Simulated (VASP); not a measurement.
# CaMg3 (Pm-3m) in VASP: a series of runs, part 2 of 2

VASP 6.6.1.

**3. Single point, r2SCAN**

POSCAR reads:

```
CaMg3
1.0
    4.7539474300      0.0000000000      0.0000000000
    0.0000000000      4.7539474300      0.0000000000
    0.0000000000      0.0000000000      4.7539474300
Ca Mg
1 3
Direct
    0.0000000000      0.0000000000      0.0000000000
    0.5000000000      0.5000000000      0.0000000000
    0.5000000000      0.0000000000      0.5000000000
    0.0000000000      0.5000000000      0.5000000000
```

INCAR.step1 reads:

```
SYSTEM = CaMg3
PREC = Accurate
ENCUT = 520
ISMEAR = 0
SIGMA = 0.1
LREAL = .FALSE.
LASPH = .TRUE.
NELM = 100
NBANDS = 16
GGA = PE
ALGO = Normal
EDIFF = 1E-4
LWAVE = .TRUE.
LCHARG = .FALSE.
```

INCAR.step2 reads:

```
SYSTEM = CaMg3
PREC = Accurate
ENCUT = 520
EDIFF = 1E-6
ISMEAR = 0
SIGMA = 0.1
LREAL = .FALSE.
LASPH = .TRUE.
NELM = 100
ALGO = Normal
ISIF = 2
LWAVE = .FALSE.
LCHARG = .FALSE.
METAGGA = R2SCAN
LMIXTAU = .TRUE.
NBANDS = 16
ISTART = 1
```

KPOINTS reads:

```
regular mesh
0
G
  12 12 12
  0 0 0
```

Potentials or basis: VASP PAW PBE potentials, release 64 (Ca_sv, Mg).

Command:

```bash
cat potpaw_PBE.64/Ca_sv/POTCAR potpaw_PBE.64/Mg/POTCAR > POTCAR
cp INCAR.step1 INCAR
mpirun -np 1 vasp_std > vasp.out
cp INCAR.step2 INCAR
mpirun -np 1 vasp_std > vasp.out
```

OUTCAR:

```text
SYSTEM = CaMg3
   PREC = Accurate
   ENCUT = 520
   EDIFF = 1E-6
   ISMEAR = 0
   LREAL = .FALSE.
   LASPH = .TRUE.
   NELM = 100
   ISIF = 2
   METAGGA = R2SCAN
   ISTART = 1

 ion  position               nearest neighbor table
   1  0.000  0.000  0.000-   2 3.36   3 3.36   4 3.36   3 3.36   4 3.36   2 3.36   4 3.36   4 3.36
                             2 3.36   3 3.36   3 3.36   2 3.36
   2  0.500  0.500  0.000-   1 3.36   3 3.36   4 3.36   3 3.36   4 3.36   1 3.36   3 3.36   3 3.36
                             1 3.36   4 3.36   4 3.36   1 3.36
   3  0.500  0.000  0.500-   1 3.36   2 3.36   4 3.36   1 3.36   2 3.36   2 3.36   4 3.36   2 3.36
                             1 3.36   4 3.36   1 3.36   4 3.36
   4  0.000  0.500  0.500-   1 3.36   2 3.36   3 3.36   1 3.36   2 3.36   1 3.36   3 3.36   1 3.36
                             2 3.36   3 3.36   2 3.36   3 3.36

  LATTYP: Found a simple cubic cell.
 ALAT       =     4.7539474300

  Lattice vectors:

 A1 = (   4.7539474300,   0.0000000000,   0.0000000000)
 A2 = (   0.0000000000,   4.7539474300,   0.0000000000)
 A3 = (   0.0000000000,   0.0000000000,   4.7539474300)

Analysis of symmetry for initial positions (statically):
=====================================================================
 Subroutine PRICEL returns:
 Original cell was already a primitive cell.

 Routine SETGRP: Setting up the symmetry group for a
 simple cubic supercell.

 Subroutine GETGRP returns: Found 48 space group operations
 (whereof 48 operations were pure point group operations)
 out of a pool of 48 trial point group operations.

The static configuration has the point symmetry O_h .

Analysis of symmetry for dynamics (positions and initial velocities):
=====================================================================
 Subroutine PRICEL returns:
 Original cell was already a primitive cell.

 Routine SETGRP: Setting up the symmetry group for a
 simple cubic supercell.

 Subroutine GETGRP returns: Found 48 space group operations
 (whereof 48 operations were pure point group operations)
 out of a pool of 48 trial point group operations.

The dynamic configuration has the point symmetry O_h .

 Subroutine INISYM returns: Found 48 space group operations
 (whereof 48 operations are pure point group operations),
 and found     1 'primitive' translations

----------------------------------------------------------------------------------------

                                     Primitive cell

  volume of cell :     107.4393

  direct lattice vectors                    reciprocal lattice vectors
     4.753947430  0.000000000  0.000000000     0.210351506  0.000000000  0.000000000
     0.000000000  4.753947430  0.000000000     0.000000000  0.210351506  0.000000000
     0.000000000  0.000000000  4.753947430     0.000000000  0.000000000  0.210351506

  length of vectors
     4.753947430  4.753947430  4.753947430     0.210351506  0.210351506  0.210351506

  position of ions in fractional coordinates (direct lattice)
     0.000000000  0.000000000  0.000000000
     0.500000000  0.500000000  0.000000000
     0.500000000  0.000000000  0.500000000
     0.000000000  0.500000000  0.500000000

[... 24 lines left out ...]

  Shift w.r.t. Gamma in fractional coordinates (k-lattice)
     0.000000000  0.000000000  0.000000000

 Subroutine IBZKPT returns following result:
 ===========================================

 Found     84 irreducible k-points:

 Following reciprocal coordinates:
            Coordinates               Weight
  0.000000  0.000000  0.000000      1.000000
  0.083333  0.000000  0.000000      6.000000
  0.166667  0.000000  0.000000      6.000000
  0.250000  0.000000  0.000000      6.000000
  0.333333  0.000000  0.000000      6.000000
  0.416667  0.000000  0.000000      6.000000
[... 16 lines left out ...]
  0.333333  0.333333  0.000000     12.000000
  0.416667  0.333333  0.000000     24.000000
 [... further k-points ...]
   k-points           NKPTS =     84   k-points in BZ     NKDIM =     84   number of bands    NBANDS=     16
   number of dos      NEDOS =    301   number of ions     NIONS =      4
   total plane-waves  NPLWV =  46656
   dimension x,y,z NGX =    36 NGY =   36 NGZ =   36
   dimension x,y,z NGXF=    72 NGYF=   72 NGZF=   72
   ions per type =               1   3
   NGX,Y,Z   is equivalent  to a cutoff of  12.59, 12.59, 12.59 a.u.
   NGXF,Y,Z  is equivalent  to a cutoff of  25.18, 25.18, 25.18 a.u.
 SYSTEM =  CaMg3
   PREC   = accura    normal or accurate (medium, high low for compatibility)
   ISTART =      1    job   : 0-new  1-cont  2-samecut
   ICHARG =      0    charge: 1-file 2-atom 10-const
   ISPIN  =      1    spin polarized calculation?
   LNONCOLLINEAR =      F non collinear calculations
   LSORBIT =      F    spin-orbit coupling
   LASPH  =      T    aspherical Exc in radial PAW
   ENCUT  =  520.0 eV  38.22 Ry    6.18 a.u.   8.84  8.84  8.84*2*pi/ulx,y,z
   NELM   =    100;   NELMIN=  2; NELMDL=  0     # of ELM steps
   EDIFF  = 0.1E-05   stopping-criterion for ELM
   LREAL  =      F    real-space projection
   EDIFFG = 0.1E-04   stopping-criterion for IOM
   NSW    =      0    number of steps for IOM
   IBRION =     -1    ionic relax: 0-MD 1-quasi-New 2-CG
   NFREE  =      0    steps in history (QN), initial steepest desc. (CG)
   ISIF   =      2    stress and relaxation
   ISYM   =      2    0-nonsym 1-usesym 2-fastsym
   POTIM  = 0.5000    time-step for ionic-motion
   TEBEG  =    0.0;   TEEND  =   0.0 temperature during run
   PSTRESS=    0.0 pullay stress
   NELECT =      16.0000    total number of electrons
   NUPDOWN=      -1.0000    fix difference up-down
   EMIN   =  10.00;   EMAX   =-10.00  energy-range for DOS
   EFERMI =   0.00;   METHOD = LEGACY
   ISMEAR =     0;   SIGMA  =   0.10  broadening in eV -4-tet -1-fermi 0-gaus
   EFERMI_NEDOS =   21; number of points for ismear=-14 and -15
   IALGO  =     38    algorithm
   IMIX   =      4    mixing-type and parameters
     AMIX     =   0.40;   BMIX     =  1.00
     AMIX_MAG =   1.60;   BMIX_MAG =  1.00
  volume/ion in A,a.u.               =      26.86       181.26
  Fermi-wavevector in a.u.,A,eV,Ry     =   0.867748  1.639807 10.245012  0.752987
  Thomas-Fermi vector in A             =   1.986327
   LORBIT       =      0    0 simple, 1 ext, 2 COOP (PROOUT), +10 PAW based schemes
   METAGGA = R2SCAN    functional components
   LHFCALC =     F    Hartree Fock is set to
   AEXX    =    0.0000 exact exchange contribution
   IVDW    =     0    specifies the selected vdW correction
   LEPSILON=     F    determine dielectric tensor
   LRPA    =     F    only Hartree local field effects (RPA)
 non-spin polarized calculation
 Gauss-broadening in eV      SIGMA  =   0.10
  energy-cutoff  :      520.00
  volume of cell :      107.44
 maximum number of plane-waves:      2945
 NGX is ok and might be reduce to    36
   NGX = 17   NGY = 17   NGZ = 17

 number of electron      15.9999996 magnetization

 Free energy of the ion-electron system (eV)
  ---------------------------------------------------
  ext. energy  EPLUGINS =         0.00000000
  ---------------------------------------------------
  free energy    TOTEN  =       -19.54046971 eV

  energy without entropy =      -19.52912730  energy(sigma->0) =      -19.53479851

 E-fermi :   2.3430     XC(G=0):  -8.8709

 val. band max:        2.3366019108   @ k =   0.2500   0.2500   0.0833
 cond. band min:       2.3445262609   @ k =   0.5000   0.1667   0.0000
 fundamental gap:      0.0079243501
 Fermi energy:         2.3429858900

 k-point     1 :       0.0000    0.0000    0.0000
  band No.  band energies     occupation
      1     -40.6223      2.00000
      2     -20.7735      2.00000
      3     -20.7735      2.00000
      4     -20.7735      2.00000
      5      -3.9569      2.00000
      6       2.0935      1.99958
[... 433 lines left out ...]
      3     -20.7820      2.00000
      4     -20.7719      2.00000
      5      -1.9737      2.00000
      6      -0.7360      2.00000
[... 8 lines left out ...]
     15       6.9535      0.00000
     16       7.0490      0.00000

 [... further k-points ...]
[... 5 lines left out ...]
  --------------------------------------------------------------------------------------
  -------------------------------------------------------------------------------------
  Total        0.0883892      0.0883892      0.0883892      0.0000000     -0.0000000      0.0000000
  in kB        1.3180943      1.3180943      1.3180943      0.0000000     -0.0000000      0.0000000
  external PRESSURE =       1.3180943 kB  Pullay stress =       0.0000000 kB

 VOLUME and BASIS-vectors are now :
 -----------------------------------------------------------------------------
  energy-cutoff  :      520.00
  volume of cell :      107.44
      direct lattice vectors                 reciprocal lattice vectors
     4.753947430  0.000000000  0.000000000     0.210351506  0.000000000  0.000000000
     0.000000000  4.753947430  0.000000000     0.000000000  0.210351506  0.000000000
     0.000000000  0.000000000  4.753947430     0.000000000  0.000000000  0.210351506

 POSITION                                       TOTAL-FORCE (eV/Angst)
 -----------------------------------------------------------------------------------
      0.00000      0.00000      0.00000         0.000000      0.000000      0.000000
      2.37697      2.37697      0.00000         0.000000      0.000000      0.000000
      2.37697      0.00000      2.37697         0.000000      0.000000      0.000000
      0.00000      2.37697      2.37697         0.000000      0.000000      0.000000
 -----------------------------------------------------------------------------------
    total drift:                                0.000000     -0.000000     -0.000000

  FREE ENERGIE OF THE ION-ELECTRON SYSTEM (eV)
  ---------------------------------------------------
  free  energy   TOTEN  =       -19.5404697125 eV

  energy  without entropy=      -19.5291272994  energy(sigma->0) =      -19.53479851
```

Run time: 6.9 min. Hardware: 1 thread of Intel Xeon 8259CL, shared host; peak memory 0.32 GiB.

Results:

* Free energy: -19.5405 eV
* Pressure: 0.1 GPa
* Band gap on the k mesh: zero (bands 8 and 9 overlap by 1.66 eV)

Caveat: the PAW data sets were made with another functional, which shifts forces and pressure a little.

**4. Single point, r2SCAN**

POSCAR is that of step 3.

INCAR.step1 reads:

```
PREC = Accurate ; ENCUT = 520
ISMEAR = 0 ; SIGMA = 0.1
LREAL = F ; LASPH = T
NELM = 60 ; NBANDS = 16
GGA = PE ; ALGO = Normal
EDIFF = 1E-4 ; LWAVE = T
LCHARG = F
```

INCAR.step2 reads:

```
PREC = Accurate ; ENCUT = 520
EDIFF = 1E-6 ; ISMEAR = 0
SIGMA = 0.1 ; LREAL = F
LASPH = T ; NELM = 60
ALGO = Normal ; ISIF = 2
LWAVE = F ; LCHARG = T
METAGGA = R2SCAN ; LMIXTAU = T
LELF = T ; LVHAR = T
NBANDS = 16 ; ISTART = 1
```

KPOINTS reads:

```
Automatic mesh
0
Gamma
  14 14 14
```

Potentials or basis: VASP PAW PBE potentials, release 64 (Ca_sv, Mg).

Command:

```bash
cat potpaw_PBE.64/Ca_sv/POTCAR potpaw_PBE.64/Mg/POTCAR > POTCAR
cp INCAR.step1 INCAR
mpirun -np 1 vasp_std > vasp.out
cp INCAR.step2 INCAR
mpirun -np 1 vasp_std > vasp.out
```

OUTCAR:

```text
PREC = Accurate
   ENCUT = 520
   EDIFF = 1E-6
   ISMEAR = 0
   LREAL = F
   LASPH = T
   NELM = 60
   ISIF = 2
   METAGGA = R2SCAN
   ISTART = 1

 ion  position               nearest neighbor table
   1  0.000  0.000  0.000-   2 3.36   3 3.36   4 3.36   3 3.36   4 3.36   2 3.36   4 3.36   4 3.36
                             2 3.36   3 3.36   3 3.36   2 3.36
   2  0.500  0.500  0.000-   1 3.36   3 3.36   4 3.36   3 3.36   4 3.36   1 3.36   3 3.36   3 3.36
                             1 3.36   4 3.36   4 3.36   1 3.36
   3  0.500  0.000  0.500-   1 3.36   2 3.36   4 3.36   1 3.36   2 3.36   2 3.36   4 3.36   2 3.36
                             1 3.36   4 3.36   1 3.36   4 3.36
   4  0.000  0.500  0.500-   1 3.36   2 3.36   3 3.36   1 3.36   2 3.36   1 3.36   3 3.36   1 3.36
                             2 3.36   3 3.36   2 3.36   3 3.36

  LATTYP: Found a simple cubic cell.
 ALAT       =     4.7539474300

  Lattice vectors:

 A1 = (   4.7539474300,   0.0000000000,   0.0000000000)
 A2 = (   0.0000000000,   4.7539474300,   0.0000000000)
 A3 = (   0.0000000000,   0.0000000000,   4.7539474300)

Analysis of symmetry for initial positions (statically):
=====================================================================
 Subroutine PRICEL returns:
 Original cell was already a primitive cell.

 Routine SETGRP: Setting up the symmetry group for a
 simple cubic supercell.

 Subroutine GETGRP returns: Found 48 space group operations
 (whereof 48 operations were pure point group operations)
 out of a pool of 48 trial point group operations.

The static configuration has the point symmetry O_h .

Analysis of symmetry for dynamics (positions and initial velocities):
=====================================================================
 Subroutine PRICEL returns:
 Original cell was already a primitive cell.

 Routine SETGRP: Setting up the symmetry group for a
 simple cubic supercell.

 Subroutine GETGRP returns: Found 48 space group operations
[... 124 lines left out ...]
   IALGO  =     38    algorithm
   IMIX   =      4    mixing-type and parameters
     AMIX     =   0.40;   BMIX     =  1.00
     AMIX_MAG =   1.60;   BMIX_MAG =  1.00
  volume/ion in A,a.u.               =      26.86       181.26
  Fermi-wavevector in a.u.,A,eV,Ry     =   0.867748  1.639807 10.245012  0.752987
  Thomas-Fermi vector in A             =   1.986327
   LORBIT       =      0    0 simple, 1 ext, 2 COOP (PROOUT), +10 PAW based schemes
   METAGGA = R2SCAN    functional components
   LHFCALC =     F    Hartree Fock is set to
   AEXX    =    0.0000 exact exchange contribution
   IVDW    =     0    specifies the selected vdW correction
   LEPSILON=     F    determine dielectric tensor
   LRPA    =     F    only Hartree local field effects (RPA)
 non-spin polarized calculation
 Gauss-broadening in eV      SIGMA  =   0.10
  energy-cutoff  :      520.00
  volume of cell :      107.44
 maximum number of plane-waves:      2945
 NGX is ok and might be reduce to    36
   NGX = 17   NGY = 17   NGZ = 17

 number of electron      15.9999996 magnetization

 Free energy of the ion-electron system (eV)
  ---------------------------------------------------
  ext. energy  EPLUGINS =         0.00000000
  ---------------------------------------------------
  free energy    TOTEN  =       -19.53649119 eV

  energy without entropy =      -19.52342180  energy(sigma->0) =      -19.52995650

 E-fermi :   2.3517     XC(G=0):  -8.8708

 val. band max:        2.3414143658   @ k =   0.3571   0.2857   0.2143
 cond. band min:       2.3572983454   @ k =   0.5000   0.1429   0.1429
 fundamental gap:      0.0158839795
 Fermi energy:         2.3517491915

 k-point     1 :       0.0000    0.0000    0.0000
  band No.  band energies     occupation
      1     -40.6200      2.00000
      2     -20.7713      2.00000
      3     -20.7713      2.00000
      4     -20.7713      2.00000
      5      -3.9569      2.00000
      6       2.0941      1.99973
[... 433 lines left out ...]
      3     -20.7754      2.00000
      4     -20.7701      2.00000
      5      -2.7113      2.00000
      6      -0.6983      2.00000
[... 8 lines left out ...]
     15       6.8458      0.00000
     16       7.1462      0.00000

 [... further k-points ...]
[... 5 lines left out ...]
  --------------------------------------------------------------------------------------
  -------------------------------------------------------------------------------------
  Total        0.0814469      0.0814469      0.0814469     -0.0000000      0.0000000     -0.0000000
  in kB        1.2145684      1.2145684      1.2145684     -0.0000000      0.0000000     -0.0000000
  external PRESSURE =       1.2145684 kB  Pullay stress =       0.0000000 kB

 VOLUME and BASIS-vectors are now :
 -----------------------------------------------------------------------------
  energy-cutoff  :      520.00
  volume of cell :      107.44
      direct lattice vectors                 reciprocal lattice vectors
     4.753947430  0.000000000  0.000000000     0.210351506  0.000000000  0.000000000
     0.000000000  4.753947430  0.000000000     0.000000000  0.210351506  0.000000000
     0.000000000  0.000000000  4.753947430     0.000000000  0.000000000  0.210351506

 POSITION                                       TOTAL-FORCE (eV/Angst)
 -----------------------------------------------------------------------------------
      0.00000      0.00000      0.00000         0.000000      0.000000      0.000000
      2.37697      2.37697      0.00000         0.000000      0.000000      0.000000
      2.37697      0.00000      2.37697         0.000000      0.000000      0.000000
      0.00000      2.37697      2.37697         0.000000      0.000000      0.000000
 -----------------------------------------------------------------------------------
    total drift:                                0.000000     -0.000000     -0.000000

  FREE ENERGIE OF THE ION-ELECTRON SYSTEM (eV)
  ---------------------------------------------------
  free  energy   TOTEN  =       -19.5364911941 eV

  energy  without entropy=      -19.5234218025  energy(sigma->0) =      -19.52995650
```

OSZICAR.step1:

```text
N       E                     dE             d eps       ncg     rms          rms(c)
DAV:   1     0.718840208896E+02    0.71884E+02   -0.63300E+03  3840   0.823E+02
DAV:   2    -0.426614743101E+01   -0.76150E+02   -0.73884E+02  4760   0.185E+02
DAV:   3    -0.672055434292E+01   -0.24544E+01   -0.24173E+01  6672   0.286E+01
DAV:   4    -0.677811302522E+01   -0.57559E-01   -0.57495E-01  4624   0.369E+00
DAV:   5    -0.677977011358E+01   -0.16571E-02   -0.16566E-02  6168   0.518E-01    0.285E+00
DAV:   6    -0.660233047424E+01    0.17744E+00   -0.28261E-01  5120   0.318E+00    0.187E+00
DAV:   7    -0.658356799122E+01    0.18762E-01   -0.87252E-02  5584   0.162E+00    0.830E-01
DAV:   8    -0.658008628890E+01    0.34817E-02   -0.11762E-02  4960   0.960E-01    0.477E-02
DAV:   9    -0.658000978779E+01    0.76501E-04   -0.82263E-04  6232   0.155E-01
   1 F= -.65800098E+01 E0= -.65727142E+01  d E =-.145912E-01
```

Wall time 9.4 min (1 thread of Intel Xeon 8259CL, shared host); peak memory 0.38 GiB.

What came out:

```
Free energy            : -19.5365 eV
Pressure               : 0.1 GPa
Band gap on the k mesh : zero (bands 8 and 9 overlap by 1.66 eV)
```

Caveat: the PAW data sets were made with another functional, which shifts forces and pressure a little.

**5. Summary**

| k mesh | gap on the mesh (eV) | pressure (GPa) |
| --- | --- | --- |
| 10 × 10 × 10 | none | 0.1 |
| 12 × 12 × 12 | none | 0.1 |
| 14 × 14 × 14 | none | 0.1 |

Alike in all rows: task single point; level r2SCAN; potentials or basis VASP PAW PBE potentials, release 64 (Ca_sv, Mg); no spin polarisation; cell as given; cutoff (eV) 520; smearing gaussian 0.1 eV.

Caveats: the PAW data sets were made with another functional, which shifts forces and pressure a little.

Absolute energies hang on the potentials; compare differences alone.

The gap in the log of VASP goes by the Fermi energy; the results here count the filled bands.